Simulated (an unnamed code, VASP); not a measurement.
## Al16Cu32Si63 (rapidly quenched Si57Al14Cu29): VASP beside the unnamed code

Wanted: the spread between two codes on one cell, functional and k mesh. The structure shown is the end of the unnamed-code relaxation below.

Program: the unnamed code. Level of theory: plane waves, with VASP 6.6.1 beside it; PBE. Results are calculated unless marked as measured.

**1. Set-up**

The cell holds 111 atoms: 63 Si, 16 Al and 32 Cu. Cell: a = 12.083 Å, b = 12.131 Å, c = 11.706 Å, α = 89.7°, β = 88.7°, γ = 90.8°. As first built, before any earlier steps moved the atoms or strained the cell (in the runner's words): 111 atoms (63 Si, 16 Al, 32 Cu) placed at random at 3.66 g/cm^3, melted at 2000 K for 10 ps at fixed volume with the MEAM Al-Si-Mg-Cu-Fe potential (Jelinek et al., Phys. Rev. B 85, 245102 (2012)). Quenched from 2000 K to 300 K at 10 K/ps and zero pressure, held 5 ps, then minimised at fixed cell.

**2. The unnamed code: relaxation, PBE**

The unnamed code runs on its PAW soft_1 files.

This run makes the geometry at which the two programs are then compared.

Contents of input.yaml:

```yaml
crystal:
  lattice:
    - [12.08194, -0.08193, 0.13822]
    - [-0.08111, 12.13109, 0.03097]
    - [0.13684, 0.03097, 11.70527]
  atoms:
    - { symbol: Si, position: [0.69663, 0.90411, 0.32951] }
    - { symbol: Si, position: [0.35931, 0.50398, 0.61236] }
    - { symbol: Si, position: [0.47325, 0.18305, 0.69516] }
    - { symbol: Si, position: [0.16046, 0.50856, 0.66967] }
    - { symbol: Si, position: [0.8543, 0.77877, 0.34563] }
    - { symbol: Si, position: [0.65307, 0.10635, 0.97239] }
    - { symbol: Si, position: [0.9873, 0.61889, 0.11038] }
    - { symbol: Si, position: [0.2371, 0.72842, 0.65022] }
    - { symbol: Si, position: [0.30627, 0.51391, 0.82065] }
    - { symbol: Si, position: [0.20667, 0.63605, 0.04418] }
    - { symbol: Si, position: [0.24531, 0.92585, 0.66702] }
    - { symbol: Si, position: [0.46992, 0.81822, 0.82419] }
    - { symbol: Si, position: [0.57107, 0.72588, 0.37764] }
    - { symbol: Si, position: [0.19009, 0.88902, 0.0984] }
    - { symbol: Si, position: [0.02327, 0.5986, 0.39809] }
    - { symbol: Si, position: [0.8213, 0.16991, 0.30717] }
    - { symbol: Si, position: [0.17998, 0.32932, 0.78427] }
    - { symbol: Si, position: [0.46558, 0.08308, 0.05296] }
    - { symbol: Si, position: [0.5714, 0.53277, 0.45444] }
    - { symbol: Si, position: [0.88748, 0.62401, 0.67706] }
    - { symbol: Si, position: [0.79608, 0.83129, 0.68856] }
    - { symbol: Si, position: [0.7561, 0.03127, 0.66183] }
    - { symbol: Si, position: [0.07264, 0.93932, 0.76515] }
    - { symbol: Si, position: [0.48902, 0.88347, 0.57137] }
    - { symbol: Si, position: [0.98806, 0.42206, 0.12428] }
    - { symbol: Si, position: [0.49764, 0.01464, 0.23652] }
    - { symbol: Si, position: [0.89889, 0.88986, 0.09225] }
    - { symbol: Si, position: [0.93495, 0.41665, 0.50174] }
    - { symbol: Si, position: [0.97675, 0.70087, 0.92039] }
    - { symbol: Si, position: [0.54695, 0.78504, 0.01238] }
[... 75 atom lines left out ...]
    - { symbol: Cu, position: [0.38033, 0.66801, 0.93861] }
    - { symbol: Cu, position: [0.99302, 0.08953, 0.8879] }
    - { symbol: Cu, position: [0.06663, 0.66485, 0.73637] }
    - { symbol: Cu, position: [0.94711, 0.07043, 0.67227] }
    - { symbol: Cu, position: [0.56261, 0.83636, 0.2062] }
    - { symbol: Cu, position: [0.74695, 0.43518, 0.42744] }
kpoints:
  mp_grid: { grid: [1, 1, 1] }
hamiltonian:
  xc: pbe
  pseudopotentials: { kind: paw, paw: { folder: soft_1 } }
scf:
  occupations: { method: gaussian, width: 0.025 }
output:
  forces: true
  eigenvalues: true
  stress: true
relax:
  f_tol: 0.05
  max_steps: 70
```

Started as:

```
dft run input.yaml --threads 4 --pin off --max-ram 15872MiB --backend cpu --events-out ev --progress --plain --runs-dir out
```

Numbers of over 12 decimals in the logs are rounded to 6 here.

The program printed:

```text
Warning: output.stress: scf.convergence.dr2_threshold = 1e-7 eV (the SCF's general default) is looser than the 1.08e-8 eV advised for a printed stress (1e-10 eV for each atom of the cell: 111, of which 108 are counted). What an SCF threshold leaves in a stress goes as its square root, and in the free energy as the threshold itself, and one threshold admits the most on a small cell: [figures from the program's tests c [...]
Engine: dft, aarch64-unknown-linux-gnu
Pseudopotentials: kind: paw
Pseudopotential: Si, paw, valence charge 4, recommended cutoff 420 eV (normal), soft_1/Si.paw
Pseudopotential: Al, paw, valence charge 3, recommended cutoff 420 eV (normal), soft_1/Al.paw
Pseudopotential: Cu, paw, valence charge 19, recommended cutoff 420 eV (normal), soft_1/Cu.paw
Functional definition: PBE
  parameter kappa = 0.804
  parameter beta = 0.066725
  exchange = pbe_x(kappa = kappa, mu = beta*pi^2/3)
  correlation = pbe_c(beta = beta)
Crystal: 111 atoms, lattice volume = 1715.288 Å³
Basis set: ecut = 420 eV, 33573 PW (Γ), exchange–correlation on 162×180×160 points (8 copies of the dense FFT grid, shifted against one another)
Bands: 565, of which v1, the nominal top of the filled ones, is band 454 counted from 1 (453 counted from 0)
Symmetry: 1 space group operations
Space group: P1 (ITA 1), of the structure as read, at distance tolerance 1.2e-4 Å
k-points: 1
Non-local potential: Si, projectors of the file, l = 0: 2, l = 1: 2, l = 2: 1
Non-local potential: Al, projectors of the file, l = 0: 2, l = 1: 2, l = 2: 1
Non-local potential: Cu, projectors of the file, l = 0: 3, l = 1: 2, l = 2: 3, l = 3: 1
PAW form: soft (Blöchl's): semilocal exchange-correlation on the pseudo side does not see the compensation charge
PAW one-centre angular grid: Si, 110 points (default); XC on 64 Gauss nodes
PAW one-centre angular grid: Al, 110 points (default); XC on 64 Gauss nodes
PAW one-centre angular grid: Cu, 590 points (default); XC on 64 Gauss nodes
Initial density: superposition of atomic densities (chi_scale 0.1, normalization cell, long waves kept (reshape's long-wave potential 0.32 eV rms))
Initial wavefunctions: pseudopotential atomic-orbital guess
Functional: x = pbe(κ = 0.804, μ = 0.219515), c = pbe(β = 0.066725)
SCF iter   1: F=—  HF=-260746.441536 eV  |F-HF|=—  |Δ(HF+E_count)|=         —  Δρ=3.06e-1  dr2=1.47e3  ethr=3.10e-3  ⟨swp⟩=7.0  Hψ=2484  notcnv=0
preconditioner: auto → Resta (q_TF=auto, 2.454 Å⁻¹)  ε∞=14.6  [insulator: Δε(μ)=0.072 eV  Ē_g=6.218 eV  σ=0.025 eV  W_gap=0.96  n_scr=442 (ndim 8)  ℏωp=22.9 eV  f_vac=0.000  D(μ)=13.49/eV (n_scr^D=52)  ε∞_Penn≈14.6]
SCF iter   2: F=—  HF=-260669.784530 eV  |F-HF|=—  |Δ(HF+E_count)|=    7.67e1  Δρ=1.17e-1  dr2=2.76e2  ethr=3.10e-3  ⟨swp⟩=2.0  Hψ=1118  notcnv=0  defer=97
SCF iter   3: F=—  HF=-260650.903662 eV  |F-HF|=—  |Δ(HF+E_count)|=    1.89e1  Δρ=5.99e-2  dr2=6.83e1  ethr=3.10e-3  ⟨swp⟩=3.0  Hψ=1109  notcnv=0  defer=98
SCF iter   4: F=—  HF=-260644.824776 eV  |F-HF|=—  |Δ(HF+E_count)|=    6.08e0  Δρ=2.31e-2  dr2=1.25e1  ethr=3.10e-3  ⟨swp⟩=3.0  Hψ=720  notcnv=0  defer=98
SCF iter   5: F=—  HF=-260643.598770 eV  |F-HF|=—  |Δ(HF+E_count)|=    1.23e0  Δρ=9.86e-3  dr2=1.48e0  ethr=1.37e-3  ⟨swp⟩=3.0  Hψ=890  notcnv=0  defer=105
SCF iter   6: F=—  HF=-260643.253161 eV  |F-HF|=—  |Δ(HF+E_count)|=   3.46e-1  Δρ=2.26e-3  dr2=6.19e-2  ethr=1.63e-4  ⟨swp⟩=2.0  Hψ=907  notcnv=0  defer=105
SCF iter   7: F=—  HF=-260643.267291 eV  |F-HF|=—  |Δ(HF+E_count)|=   1.41e-2  Δρ=1.39e-3  dr2=3.51e-2  ethr=6.82e-6  ⟨swp⟩=2.0  Hψ=1006  notcnv=0  defer=105
SCF iter   8: F=—  HF=-260643.263139 eV  |F-HF|=—  |Δ(HF+E_count)|=   4.15e-3  Δρ=1.13e-3  dr2=1.70e-2  ethr=3.87e-6  ⟨swp⟩=2.0  Hψ=909  notcnv=0  defer=105
SCF iter   9: F=—  HF=-260643.259648 eV  |F-HF|=—  |Δ(HF+E_count)|=   3.49e-3  Δρ=2.50e-4  dr2=1.11e-3  ethr=1.88e-6  ⟨swp⟩=2.0  Hψ=902  notcnv=0  defer=105
[...]
- { symbol: Si, position: [0.653660, 0.106510, 0.971138] }
    - { symbol: Si, position: [0.986164, 0.619076, 0.110771] }
    - { symbol: Si, position: [0.238064, 0.729031, 0.649891] }
    - { symbol: Si, position: [0.306169, 0.513988, 0.820059] }
    - { symbol: Si, position: [0.205884, 0.637045, 0.044086] }
    - { symbol: Si, position: [0.245289, 0.925773, 0.666762] }
    - { symbol: Si, position: [0.468658, 0.818476, 0.824312] }
    - { symbol: Si, position: [0.571018, 0.727108, 0.377309] }
    - { symbol: Si, position: [0.189757, 0.889778, 0.098740] }
    - { symbol: Si, position: [0.024193, 0.597328, 0.397882] }
    - { symbol: Si, position: [0.820944, 0.169198, 0.306028] }
    - { symbol: Si, position: [0.178657, 0.329952, 0.784643] }
    - { symbol: Si, position: [0.465408, 0.083814, 0.051872] }
    - { symbol: Si, position: [0.571509, 0.533963, 0.454839] }
    - { symbol: Si, position: [0.886770, 0.624482, 0.677160] }
    - { symbol: Si, position: [0.796290, 0.831165, 0.689260] }
    - { symbol: Si, position: [0.756029, 0.030726, 0.660880] }
    - { symbol: Si, position: [0.071323, 0.938598, 0.764994] }
    - { symbol: Si, position: [0.487844, 0.884467, 0.571763] }
    - { symbol: Si, position: [0.986919, 0.422694, 0.124675] }
    - { symbol: Si, position: [0.496440, 0.015121, 0.235252] }
    - { symbol: Si, position: [0.898398, 0.887488, 0.092704] }
    - { symbol: Si, position: [0.934950, 0.415880, 0.501966] }
    - { symbol: Si, position: [0.976536, 0.700916, 0.921012] }
[...]
- { symbol: Si, position: [0.790701, 0.692787, 0.855152] }
    - { symbol: Si, position: [0.744254, 0.370674, 0.626334] }
    - { symbol: Si, position: [0.357775, 0.076376, 0.364139] }
    - { symbol: Si, position: [0.853633, 0.220837, 0.746223] }
    - { symbol: Si, position: [0.860218, 0.535650, 0.276053] }
    - { symbol: Si, position: [0.029018, 0.845313, 0.248055] }
    - { symbol: Si, position: [0.916973, 0.416934, 0.718369] }
    - { symbol: Si, position: [0.566095, 0.387982, 0.752525] }
    - { symbol: Al, position: [0.793625, 0.316853, 0.124682] }
    - { symbol: Al, position: [0.202680, 0.776684, 0.872043] }
    - { symbol: Al, position: [0.361323, 0.795947, 0.160738] }
    - { symbol: Al, position: [0.348534, 0.948311, 0.947769] }
    - { symbol: Al, position: [0.939137, 0.104280, 0.108569] }
    - { symbol: Al, position: [0.871956, 0.442543, 0.940286] }
    - { symbol: Al, position: [0.306458, 0.125937, 0.570794] }
    - { symbol: Al, position: [0.378506, 0.570480, 0.141207] }
    - { symbol: Al, position: [0.057476, 0.286858, 0.959368] }
    - { symbol: Al, position: [0.107355, 0.043432, 0.303331] }
    - { symbol: Al, position: [0.201856, 0.426134, 0.096803] }
    - { symbol: Al, position: [0.096023, 0.515251, 0.892715] }
    - { symbol: Al, position: [0.292023, 0.131433, 0.816353] }
    - { symbol: Al, position: [0.306334, 0.234304, 0.016493] }
    - { symbol: Al, position: [0.699782, 0.928881, 0.067609] }
    - { symbol: Al, position: [0.305897, 0.260724, 0.267255] }
    - { symbol: Cu, position: [0.747061, 0.512807, 0.779551] }
    - { symbol: Cu, position: [0.00812923, 0.911701, 0.447716] }
    - { symbol: Cu, position: [0.667956, 0.843613, 0.852498] }
    - { symbol: Cu, position: [0.455413, 0.456547, 0.932961] }
    - { symbol: Cu, position: [0.272559, 0.074721, 0.170056] }
    - { symbol: Cu, position: [0.423871, 0.442061, 0.323396] }
    - { symbol: Cu, position: [0.886604, 0.987373, 0.280394] }
    - { symbol: Cu, position: [0.414304, 0.865369, 0.375087] }
    - { symbol: Cu, position: [0.404953, 0.330707, 0.541067] }
    - { symbol: Cu, position: [0.415836, 0.658043, 0.721982] }
    - { symbol: Cu, position: [0.071759, 0.320762, 0.613338] }
    - { symbol: Cu, position: [0.406848, 0.689522, 0.510182] }
    - { symbol: Cu, position: [0.102809, 0.110022, 0.516822] }
    - { symbol: Cu, position: [0.904951, 0.349396, 0.299783] }
    - { symbol: Cu, position: [0.044943, 0.885843, 0.958931] }
    - { symbol: Cu, position: [0.505978, 0.158960, 0.495697] }
    - { symbol: Cu, position: [0.719027, 0.518441, 0.125233] }
    - { symbol: Cu, position: [0.732815, 0.217066, 0.490990] }
    - { symbol: Cu, position: [0.717593, 0.769073, 0.504527] }
    - { symbol: Cu, position: [0.129091, 0.681841, 0.229213] }
    - { symbol: Cu, position: [0.662538, 0.210717, 0.699407] }
    - { symbol: Cu, position: [0.121381, 0.360120, 0.281665] }
    - { symbol: Cu, position: [0.557174, 0.265741, 0.032434] }
    - { symbol: Cu, position: [0.413825, 0.987075, 0.735661] }
    - { symbol: Cu, position: [0.374766, 0.327516, 0.787633] }
    - { symbol: Cu, position: [0.139417, 0.468456, 0.478991] }
    - { symbol: Cu, position: [0.380642, 0.667489, 0.938258] }
    - { symbol: Cu, position: [0.992698, 0.090169, 0.886307] }
    - { symbol: Cu, position: [0.067021, 0.665225, 0.737114] }
    - { symbol: Cu, position: [0.947135, 0.069403, 0.671209] }
    - { symbol: Cu, position: [0.562319, 0.837397, 0.205567] }
    - { symbol: Cu, position: [0.746641, 0.434272, 0.427541] }
```

It took 2.1 min on 4 threads of Arm Neoverse V1, shared host; peak memory 2.7 GiB.

In the SCF lines HF is the Harris–Foulkes energy and dr2 the Hartree energy of the density residual, in eV; the loop may stop once dr2 is under the threshold and the program's other checks hold. Hψ counts applications of the Hamiltonian.

**3. VASP: single point, PBE, pair 1**

The same cell, functional, mesh and smearing now go to VASP, with its own data sets.

Lines of VASP's logs that name or quote its potential files are left out.

Contents of INCAR:

```
SYSTEM = Al16Cu32Si63
PREC = Accurate
ENCUT = 600
EDIFF = 1E-06
NELM = 120
ISMEAR = 0
SIGMA = 0.025
LREAL = Auto
ALGO = Normal
GGA = PE
NBANDS = 416
LASPH = .TRUE.
LORBIT = 11
LWAVE = .FALSE.
LCHARG = .FALSE.
ISIF = 2
GGA_COMPAT = .FALSE.
EFERMI = MIDGAP
NCORE = 4
```

Contents of POSCAR:

```
Al16Cu32Si63
1.0
   12.0819400000     -0.0819300000      0.1382200000
   -0.0811100000     12.1310900000      0.0309700000
    0.1368400000      0.0309700000     11.7052700000
Si Al Cu
63 16 32
Direct
    0.6974200000      0.9039500000      0.3302600000
    0.3594400000      0.5039600000      0.6121400000
    0.4732000000      0.1832700000      0.6957300000
    0.1587600000      0.5081700000      0.6702900000
    0.8556300000      0.7779700000      0.3468300000
    0.6536600000      0.1065100000      0.9711400000
    0.9861600000      0.6190800000      0.1107700000
    0.2380600000      0.7290300000      0.6498900000
    0.3061700000      0.5139900000      0.8200600000
    0.2058800000      0.6370500000      0.0440900000
    0.2452900000      0.9257700000      0.6667600000
    0.4686600000      0.8184800000      0.8243100000
    0.5710200000      0.7271100000      0.3773100000
    0.1897600000      0.8897800000      0.0987400000
    0.0241900000      0.5973300000      0.3978800000
    0.8209400000      0.1692000000      0.3060300000
    0.1786600000      0.3299500000      0.7846400000
    0.4654100000      0.0838100000      0.0518700000
    0.5715100000      0.5339600000      0.4548400000
    0.8867700000      0.6244800000      0.6771600000
    0.7962900000      0.8311600000      0.6892600000
    0.7560300000      0.0307300000      0.6608800000
    0.0713200000      0.9386000000      0.7649900000
    0.4878400000      0.8844700000      0.5717600000
    0.9869200000      0.4226900000      0.1246700000
    0.4964400000      0.0151200000      0.2352500000
    0.8984000000      0.8874900000      0.0927000000
    0.9349500000      0.4158800000      0.5019700000
    0.9765400000      0.7009200000      0.9210100000
    0.5469200000      0.7849400000      0.0121200000
[... 75 atom lines left out ...]
    0.3806400000      0.6674900000      0.9382600000
    0.9927000000      0.0901700000      0.8863100000
    0.0670200000      0.6652300000      0.7371100000
    0.9471300000      0.0694000000      0.6712100000
    0.5623200000      0.8374000000      0.2055700000
    0.7466400000      0.4342700000      0.4275400000
```

Contents of KPOINTS:

```
Automatic mesh
0
Gamma
1 1 1
0 0 0
```

Potentials, in the order of the species: Si, Al and Cu (PBE family, release 64).

Started as:

```
mpirun -np 16 vasp_gam
```

The program printed:

```text
[banner, memory and clock lines left out]
running   16 mpi-ranks, on    1 nodes
[...]
LDA part: xc-table for (Slater+PW92), standard interpolation
 POSCAR, INCAR and KPOINTS ok, starting setup
[...]
entering main loop
       N       E                     dE             d eps       ncg     rms          rms(c)
DAV:   1     0.814500839860E+04    0.81450E+04   -0.29716E+05   832   0.221E+03
DAV:   2     0.163493732052E+04   -0.65101E+04   -0.62045E+04   832   0.560E+02
DAV:   3    -0.172745203036E+03   -0.18077E+04   -0.16268E+04   832   0.264E+02
DAV:   4    -0.543314402646E+03   -0.37057E+03   -0.32173E+03  1304   0.122E+02
[...]
DAV:  22    -0.502004683960E+03    0.53510E-05   -0.17858E-05   968   0.339E-02    0.370E-02
DAV:  23    -0.502004680860E+03    0.31001E-05   -0.11206E-05   904   0.194E-02    0.242E-02
DAV:  24    -0.502004681632E+03   -0.77129E-06   -0.66855E-06   808   0.102E-02
   1 F= -.50200468E+03 E0= -.50200468E+03  d E =-.409199E-08
```

Hardware: 16 MPI ranks of AMD EPYC 7R43 (Zen 3), shared host.

Parts of OUTCAR (step 3):

```text
  Total       17.8600308      6.4074785      8.1702520      0.3029222     -0.2654374      0.1479724
  in kB       16.6822929      5.9849523      7.6314838      0.2829467     -0.2479338      0.1382147
  external PRESSURE =      10.0995764 kB  Pullay stress =       0.0000000 kB

 POSITION                                       TOTAL-FORCE (eV/Angst)
[...]
4.36631      0.90854      4.31417        -0.007625      0.006170      0.008044
     10.39771      2.63220      8.85953         0.004774      0.024663      0.005752
     10.38745      6.43609      3.36673         0.026891      0.041646     -0.001270
      0.31600     10.25984      2.93368        -0.022508      0.012086     -0.014543
     11.14326      5.00494      8.54837        -0.018894      0.015514      0.002837
      6.91109      4.68355      8.89883         0.015063      0.011577     -0.004680
      9.57995      3.78258      1.57892        -0.010586     -0.010471      0.000537
      2.50510      9.43238     10.25953         0.005321     -0.000206     -0.009318
      4.32288      9.63112      1.95610        -0.010744      0.006496     -0.014665
      4.26369     11.50483     11.17145        -0.000240     -0.000573      0.001576
     11.35303      1.19145      1.40388         0.011597     -0.005766     -0.010762
     10.62774      5.32617     11.14058         0.008061     -0.012729      0.007322
      3.77052      1.52036      6.72751        -0.017047     -0.012932      0.004973
      4.54619      6.89391      1.72289         0.000937      0.004232     -0.002628
[...]
-----------------------------------------------------------------------------------
    total drift:                               -0.017855      0.033802      0.014161

  FREE ENERGIE OF THE ION-ELECTRON SYSTEM (eV)
  ---------------------------------------------------
  free  energy   TOTEN  =      -502.0046816317 eV

  energy  without entropy=     -502.0046816276  energy(sigma->0) =     -502.00468163

[... 3 further parts left out ...]
[key lines of the parts left out:]
E-fermi :   7.8934
```

The run ends at a pressure of 1.01 GPa, with forces up to 0.060 eV/Å.

**4. Comparison**

Known differences besides the potentials themselves: the data sets hold 908 valence electrons in the unnamed code (on its PAW soft_1 files) and 652 in VASP; the cutoff is 420 eV in the unnamed code and 600 eV in VASP (PREC = Accurate, projectors in real space). Total energies have different zeros and are not compared.

The two programs side by side:

```tsv
quantity	unnamed code	VASP	difference
pressure (GPa)	0.89	1.01	-0.12
gap on the k mesh (eV)	0.198	0.198	0.000
```

The largest component of a force difference here is 32 meV/Å. A gap on the mesh is an upper bound, since the band edges may lie between its points. VASP's last cycles still show a density residual of 2e-03, so its state may not be settled.

**5. The unnamed code: relaxation, PBE**

This run makes the geometry at which the two programs are then compared. The cell compared in this pair holds 1732.44 Å³, against 1715.29 Å³ for the pair before.

The structure compared here is the end of the unnamed-code relaxation.

Edit input.yaml of step 2 so:

```diff
@@ -2,5 +2,5 @@
   lattice:
-    - [12.08194, -0.08193, 0.13822]
-    - [-0.08111, 12.13109, 0.03097]
-    - [0.13684, 0.03097, 11.70527]
+    - [12.20316, 0.04011, 0.13822]
+    - [0.03938, 12.13027, 0.03097]
+    - [0.13853, 0.03235, 11.70527]
   atoms:
```

Started as:

```
dft run input.yaml --threads 4 --pin off --max-ram 15872MiB --backend cpu --events-out ev --progress --plain --runs-dir out
```

The program printed:

```text
[...]
Crystal: 111 atoms, lattice volume = 1732.441 Å³
Basis set: ecut = 420 eV, 33889 PW (Γ), exchange–correlation on 180×180×160 points (8 copies of the dense FFT grid, shifted against one another)
Bands: 565, of which v1, the nominal top of the filled ones, is band 454 counted from 1 (453 counted from 0)
Symmetry: 1 space group operations
[...]
k-points: 1
[...]
- { symbol: Cu, position: [0.665993, 0.840627, 0.851886] }
    - { symbol: Cu, position: [0.455234, 0.455556, 0.933493] }
    - { symbol: Cu, position: [0.272375, 0.074694, 0.170366] }
    - { symbol: Cu, position: [0.423479, 0.441269, 0.323142] }
    - { symbol: Cu, position: [0.885317, 0.988772, 0.281418] }
    - { symbol: Cu, position: [0.413738, 0.863098, 0.374688] }
[...]
- { symbol: Cu, position: [0.065994, 0.666967, 0.737873] }
    - { symbol: Cu, position: [0.948164, 0.069287, 0.671244] }
    - { symbol: Cu, position: [0.561423, 0.836846, 0.205432] }
    - { symbol: Cu, position: [0.747412, 0.435613, 0.427747] }
```

The job ended after 2.1 min (4 threads of Arm Neoverse V1, shared host; peak memory 2.8 GiB).

(Continued in part 2 of 2.)

[Lines on the potential files, build, host, timing and source positions are cut from VASP's logs without a mark.]

[Logs are printed without paths, hosts, clocks, repeated set-up lines and the standing remarks that a program may print on its own settings, such as how far it seeks lower states.]

[Hosts, paths, dates, database ids (printed as entryN), source tags and the programs' standing remarks are cut or masked in the printed files.]

[VASP runs that did not converge can be left out without a line of their own.]
